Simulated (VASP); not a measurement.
# In2Au (Fm-3m) in VASP: notebook

One crystal, In2Au, is run at these levels: r2SCAN; tasks: single point.

Everything below comes from runs of VASP 6.6.1. Logs are shortened: lines on timing, memory, paths and dates and some standing lists are left out, and cuts for length are marked.

## 1. The structure

The structure is cubic, space group Fm-3m (No. 225). Conventional cell: a = 6.570 Å, b = 6.570 Å, c = 6.570 Å, α = 90.00°, β = 90.00°, γ = 90.00°. In (site symmetry -43m) is surrounded by 4 Au at 2.84 Å. Au (site symmetry m-3m) is surrounded by 8 In at 2.84 Å.

## 2. Single point, r2SCAN

POSCAR reads:

```
In2Au
1.0
    0.0000000000      3.2847601620      3.2847601620
    3.2847601620      0.0000000000      3.2847601620
    3.2847601620      3.2847601620      0.0000000000
In Au
2 1
Direct
    0.2500000000      0.2500000000      0.2500000000
    0.7500000000      0.7500000000      0.7500000000
    0.0000000000      0.0000000000      0.0000000000
```

INCAR.step1 reads:

```
PREC     = Accurate       # precision mode
ENCUT    = 520            # plane-wave cutoff, eV
ISMEAR   = 0              # smearing method
SIGMA    = 0.1            # smearing width, eV
LREAL    = F              # projectors in reciprocal space
LASPH    = T              # aspherical terms in the spheres
NELM     = 80             # most SCF steps
NBANDS   = 26             # bands
GGA      = PE             # functional
ALGO     = Normal         # electronic algorithm
EDIFF    = 1E-4           # SCF threshold, eV
LWAVE    = T              # write WAVECAR
LCHARG   = F              # write CHGCAR
```

INCAR.step2 reads:

```
PREC     = Accurate       # precision mode
ENCUT    = 520            # plane-wave cutoff, eV
EDIFF    = 1E-6           # SCF threshold, eV
ISMEAR   = 0              # smearing method
SIGMA    = 0.1            # smearing width, eV
LREAL    = F              # projectors in reciprocal space
LASPH    = T              # aspherical terms in the spheres
NELM     = 80             # most SCF steps
ALGO     = Normal         # electronic algorithm
ISIF     = 2              # what is computed and relaxed
LWAVE    = F              # write WAVECAR
LCHARG   = F              # write CHGCAR
METAGGA  = R2SCAN         # meta-GGA
LMIXTAU  = T            
NBANDS   = 26             # bands
ISTART   = 1
```

KPOINTS reads:

```
Automatic mesh
0
Gamma
  12 12 12
```

Potentials or basis: VASP PAW PBE potentials, release 64 (In_d, Au).

The run is started by

```bash
> cat potpaw_PBE.64/In_d/POTCAR potpaw_PBE.64/Au/POTCAR > POTCAR
> cp INCAR.step1 INCAR
> mpirun -np 1 vasp_std > vasp.out
> cp INCAR.step2 INCAR
> mpirun -np 1 vasp_std > vasp.out
```

OUTCAR:

```text
PREC = Accurate
   ENCUT = 520
   EDIFF = 1E-6
   ISMEAR = 0
   LREAL = F
   LASPH = T
   NELM = 80
   ISIF = 2
   METAGGA = R2SCAN
   ISTART = 1

 ion  position               nearest neighbor table
   1  0.250  0.250  0.250-   3 2.84   3 2.84   3 2.84   3 2.84   2 3.28   2 3.28   2 3.28   2 3.28
                             2 3.28   2 3.28
   2  0.750  0.750  0.750-   3 2.84   3 2.84   3 2.84   3 2.84   1 3.28   1 3.28   1 3.28   1 3.28
                             1 3.28   1 3.28
   3  0.000  0.000  0.000-   1 2.84   2 2.84   2 2.84   2 2.84   2 2.84   1 2.84   1 2.84   1 2.84

  LATTYP: Found a face centered cubic cell.
 ALAT       =     6.5695203240

  Lattice vectors:

 A1 = (   0.0000000000,   3.2847601620,   3.2847601620)
 A2 = (   3.2847601620,   0.0000000000,   3.2847601620)
 A3 = (   3.2847601620,   3.2847601620,   0.0000000000)

Analysis of symmetry for initial positions (statically):
=====================================================================
 Subroutine PRICEL returns:
 Original cell was already a primitive cell.

 Routine SETGRP: Setting up the symmetry group for a
 face centered cubic supercell.

 Subroutine GETGRP returns: Found 48 space group operations
 (whereof 48 operations were pure point group operations)
 out of a pool of 48 trial point group operations.

The static configuration has the point symmetry O_h .

Analysis of symmetry for dynamics (positions and initial velocities):
=====================================================================
 Subroutine PRICEL returns:
 Original cell was already a primitive cell.

 Routine SETGRP: Setting up the symmetry group for a
 face centered cubic supercell.

 Subroutine GETGRP returns: Found 48 space group operations
 (whereof 48 operations were pure point group operations)
 out of a pool of 48 trial point group operations.

The dynamic configuration has the point symmetry O_h .

 Subroutine INISYM returns: Found 48 space group operations
 (whereof 48 operations are pure point group operations),
 and found     1 'primitive' translations

----------------------------------------------------------------------------------------

                                     Primitive cell

  volume of cell :      70.8828

  direct lattice vectors                    reciprocal lattice vectors
     0.000000000  3.284760162  3.284760162    -0.152218115  0.152218115  0.152218115
     3.284760162  0.000000000  3.284760162     0.152218115 -0.152218115  0.152218115
     3.284760162  3.284760162  0.000000000     0.152218115  0.152218115 -0.152218115

  length of vectors
     4.645352370  4.645352370  4.645352370     0.263649509  0.263649509  0.263649509

  position of ions in fractional coordinates (direct lattice)
     0.250000000  0.250000000  0.250000000
     0.750000000  0.750000000  0.750000000
     0.000000000  0.000000000  0.000000000

  ion indices of the primitive-cell ions
   primitive index   ion index
                 1           1
                 2           2
                 3           3

----------------------------------------------------------------------------------------

 KPOINTS: Automatic mesh

Automatic generation of k-mesh.
 Grid dimensions read from file:
 generate k-points for:   12   12   12

 Generating k-lattice:

  Cartesian coordinates                     Fractional coordinates (reciprocal lattice)
    -0.012684843  0.012684843  0.012684843     0.083333333  0.000000000  0.000000000
     0.012684843 -0.012684843  0.012684843     0.000000000  0.083333333  0.000000000
     0.012684843  0.012684843 -0.012684843     0.000000000  0.000000000  0.083333333

  Length of vectors
     0.021970792  0.021970792  0.021970792

  Shift w.r.t. Gamma in fractional coordinates (k-lattice)
     0.000000000  0.000000000  0.000000000

 Subroutine IBZKPT returns following result:
 ===========================================

 Found     72 irreducible k-points:

 Following reciprocal coordinates:
            Coordinates               Weight
  0.000000  0.000000  0.000000      1.000000
  0.083333  0.000000  0.000000      8.000000
  0.166667  0.000000  0.000000      8.000000
  0.250000  0.000000  0.000000      8.000000
  0.333333  0.000000  0.000000      8.000000
  0.416667  0.000000  0.000000      8.000000
[... 16 lines left out ...]
  0.500000  0.166667  0.000000     24.000000
 -0.416667  0.166667  0.000000     24.000000
 [... further k-points ...]
   k-points           NKPTS =     72   k-points in BZ     NKDIM =     72   number of bands    NBANDS=     26
   number of dos      NEDOS =    301   number of ions     NIONS =      3
   total plane-waves  NPLWV =  46656
   dimension x,y,z NGX =    36 NGY =   36 NGZ =   36
   dimension x,y,z NGXF=    72 NGYF=   72 NGZF=   72
   ions per type =               2   1
   NGX,Y,Z   is equivalent  to a cutoff of  12.88, 12.88, 12.88 a.u.
   NGXF,Y,Z  is equivalent  to a cutoff of  25.77, 25.77, 25.77 a.u.
 SYSTEM =  unknown system
   PREC   = accura    normal or accurate (medium, high low for compatibility)
   ISTART =      1    job   : 0-new  1-cont  2-samecut
   ICHARG =      0    charge: 1-file 2-atom 10-const
   ISPIN  =      1    spin polarized calculation?
   LNONCOLLINEAR =      F non collinear calculations
   LSORBIT =      F    spin-orbit coupling
   LASPH  =      T    aspherical Exc in radial PAW
   ENCUT  =  520.0 eV  38.22 Ry    6.18 a.u.   8.64  8.64  8.64*2*pi/ulx,y,z
   NELM   =     80;   NELMIN=  2; NELMDL=  0     # of ELM steps
   EDIFF  = 0.1E-05   stopping-criterion for ELM
   LREAL  =      F    real-space projection
   EDIFFG = 0.1E-04   stopping-criterion for IOM
   NSW    =      0    number of steps for IOM
   IBRION =     -1    ionic relax: 0-MD 1-quasi-New 2-CG
   NFREE  =      0    steps in history (QN), initial steepest desc. (CG)
   ISIF   =      2    stress and relaxation
   ISYM   =      2    0-nonsym 1-usesym 2-fastsym
   POTIM  = 0.5000    time-step for ionic-motion
   TEBEG  =    0.0;   TEEND  =   0.0 temperature during run
   PSTRESS=    0.0 pullay stress
   NELECT =      37.0000    total number of electrons
   NUPDOWN=      -1.0000    fix difference up-down
   EMIN   =  10.00;   EMAX   =-10.00  energy-range for DOS
   EFERMI =   0.00;   METHOD = LEGACY
   ISMEAR =     0;   SIGMA  =   0.10  broadening in eV -4-tet -1-fermi 0-gaus
   EFERMI_NEDOS =   21; number of points for ismear=-14 and -15
   IALGO  =     38    algorithm
   IMIX   =      4    mixing-type and parameters
     AMIX     =   0.40;   BMIX     =  1.00
     AMIX_MAG =   1.60;   BMIX_MAG =  1.00
  volume/ion in A,a.u.               =      23.63       159.45
  Fermi-wavevector in a.u.,A,eV,Ry     =   1.318141  2.490925 23.640050  1.737495
  Thomas-Fermi vector in A             =   2.448132
   LORBIT       =      0    0 simple, 1 ext, 2 COOP (PROOUT), +10 PAW based schemes
   METAGGA = R2SCAN    functional components
   LHFCALC =     F    Hartree Fock is set to
   AEXX    =    0.0000 exact exchange contribution
   IVDW    =     0    specifies the selected vdW correction
   LEPSILON=     F    determine dielectric tensor
   LRPA    =     F    only Hartree local field effects (RPA)
 non-spin polarized calculation
 Gauss-broadening in eV      SIGMA  =   0.10
  energy-cutoff  :      520.00
  volume of cell :       70.88
 maximum number of plane-waves:      1932
   NGX = 17   NGY = 17   NGZ = 17

 number of electron      37.0000003 magnetization

 Free energy of the ion-electron system (eV)
  ---------------------------------------------------
  ext. energy  EPLUGINS =         0.00000000
  ---------------------------------------------------
  free energy    TOTEN  =       -96.67626549 eV

  energy without entropy =      -96.67026451  energy(sigma->0) =      -96.67326500

 E-fermi :   7.7390     XC(G=0): -11.4383

 val. band max:        7.7197551997   @ k =   0.2500   0.1667   0.0000
 cond. band min:       7.7435735139   @ k =  -0.4167   0.1667   0.0833
 fundamental gap:      0.0238183142
 Fermi energy:         7.7390030874

 k-point     1 :       0.0000    0.0000    0.0000
  band No.  band energies     occupation
      1      -7.7829      2.00000
      2      -7.7829      2.00000
      3      -7.6342      2.00000
      4      -7.6342      2.00000
      5      -7.6342      2.00000
      6      -7.3669      2.00000
[... 18 lines left out ...]
     25      13.5861      0.00000
     26      13.5861      0.00000

 k-point     2 :       0.0833    0.0000    0.0000
  band No.  band energies     occupation
      1      -7.7727      2.00000
      2      -7.7727      2.00000
      3      -7.6342      2.00000
      4      -7.6294      2.00000
      5      -7.6294      2.00000
      6      -7.3710      2.00000
[... 18 lines left out ...]
     25      13.5935      0.00000
     26      13.5938      0.00000

 k-point     3 :       0.1667    0.0000    0.0000
  band No.  band energies     occupation
      1      -7.7432      2.00000
      2      -7.7432      2.00000
      3      -7.6320      2.00000
      4      -7.6153      2.00000
      5      -7.6153      2.00000
      6      -7.3832      2.00000
[... 18 lines left out ...]
     25      13.8772      0.00000
     26      13.8772      0.00000

 k-point     4 :       0.2500    0.0000    0.0000
  band No.  band energies     occupation
      1      -7.6963      2.00000
      2      -7.6963      2.00000
      3      -7.6227      2.00000
      4      -7.5930      2.00000
      5      -7.5930      2.00000
      6      -7.4030      2.00000
[... 18 lines left out ...]
     25      14.6041      0.00000
     26      14.6042      0.00000

 k-point     5 :       0.3333    0.0000    0.0000
  band No.  band energies     occupation
      1      -7.6354      2.00000
      2      -7.6354      2.00000
      3      -7.6031      2.00000
      4      -7.5640      2.00000
      5      -7.5640      2.00000
      6      -7.4294      2.00000
[... 18 lines left out ...]
     25      15.5456      0.00000
     26      15.5456      0.00000

 k-point     6 :       0.4167    0.0000    0.0000
  band No.  band energies     occupation
      1      -7.5759      2.00000
      2      -7.5654      2.00000
      3      -7.5654      2.00000
      4      -7.5304      2.00000
      5      -7.5304      2.00000
      6      -7.4612      2.00000
[... 427 lines left out ...]
 k-point    21 :       0.3333    0.1667    0.0000
  band No.  band energies     occupation
      1      -7.7237      2.00000
      2      -7.6553      2.00000
      3      -7.5924      2.00000
      4      -7.5575      2.00000
      5      -7.5569      2.00000
      6      -7.4366      2.00000
[... 18 lines left out ...]
     25      16.1373      0.00000
     26      16.4624      0.00000

 k-point    22 :       0.4167    0.1667    0.0000
  band No.  band energies     occupation
      1      -7.6770      2.00000
      2      -7.6367      2.00000
      3      -7.5286      2.00000
      4      -7.5283      2.00000
      5      -7.5263      2.00000
      6      -7.4778      2.00000
[... 18 lines left out ...]
     25      17.2415      0.00000
     26      17.2416      0.00000

 k-point    23 :       0.5000    0.1667    0.0000
  band No.  band energies     occupation
      1      -7.6188      2.00000
      2      -7.6079      2.00000
      3      -7.5363      2.00000
      4      -7.5144      2.00000
      5      -7.5004      2.00000
      6      -7.4839      2.00000
[... 18 lines left out ...]
     25      17.3346      0.00000
     26      17.4106      0.00000

 k-point    24 :      -0.4167    0.1667    0.0000
  band No.  band energies     occupation
      1      -7.6009      2.00000
      2      -7.5783      2.00000
      3      -7.5529      2.00000
      4      -7.5351      2.00000
      5      -7.5187      2.00000
      6      -7.4676      2.00000
[... 18 lines left out ...]
     25      16.2205      0.00000
     26      16.4720      0.00000

 [... further k-points ...]
[... 5 lines left out ...]
  --------------------------------------------------------------------------------------
  -------------------------------------------------------------------------------------
  Total        0.0580004      0.0580004      0.0580004     -0.0000000      0.0000000     -0.0000000
  in kB        1.3109928      1.3109928      1.3109928     -0.0000000      0.0000000     -0.0000000
  external PRESSURE =       1.3109928 kB  Pullay stress =       0.0000000 kB

 VOLUME and BASIS-vectors are now :
 -----------------------------------------------------------------------------
  energy-cutoff  :      520.00
  volume of cell :       70.88
      direct lattice vectors                 reciprocal lattice vectors
     0.000000000  3.284760162  3.284760162    -0.152218115  0.152218115  0.152218115
     3.284760162  0.000000000  3.284760162     0.152218115 -0.152218115  0.152218115
     3.284760162  3.284760162  0.000000000     0.152218115  0.152218115 -0.152218115

 POSITION                                       TOTAL-FORCE (eV/Angst)
 -----------------------------------------------------------------------------------
      1.64238      1.64238      1.64238        -0.000000     -0.000000     -0.000000
      4.92714      4.92714      4.92714         0.000000      0.000000      0.000000
      0.00000      0.00000      0.00000        -0.000000      0.000000     -0.000000
 -----------------------------------------------------------------------------------
    total drift:                                0.000000      0.000000      0.000000

  FREE ENERGIE OF THE ION-ELECTRON SYSTEM (eV)
  ---------------------------------------------------
  free  energy   TOTEN  =       -96.6762654877 eV

  energy  without entropy=      -96.6702645144  energy(sigma->0) =      -96.67326500
```

Wall time 2.8 min (1 thread of Intel Xeon 6975P-C (Granite Rapids), shared host); peak memory 0.3 GiB.

What came out:

```
Free energy            : -96.6763 eV
Pressure               : 0.1 GPa
Band gap on the k mesh : none (metal or under the smearing width)
```

Levels at points of the mesh, in eV from the Fermi level:
| k point | band 16 | band 17 | band 18 | band 19 | band 20 | band 21 | band 22 | band 23 |
| --- | --- | --- | --- | --- | --- | --- | --- | --- |
| (0.00, 0.00, 0.00) | -5.04 | 0.41 | 3.11 | 3.11 | 3.11 | 3.73 | 3.73 | 3.73 |
| (0.50, 0.00, 0.00) | -5.04 | -4.92 | 0.80 | 0.80 | 1.75 | 2.99 | 3.69 | 3.69 |
| (0.50, 0.50, 0.00) | -5.06 | -4.51 | -1.97 | -1.97 | -0.32 | 2.49 | 9.28 | 9.28 |

Caveat: the PAW data sets were made with another functional, which shifts forces and pressure a little.

(Part 1 of 2 ends here.)
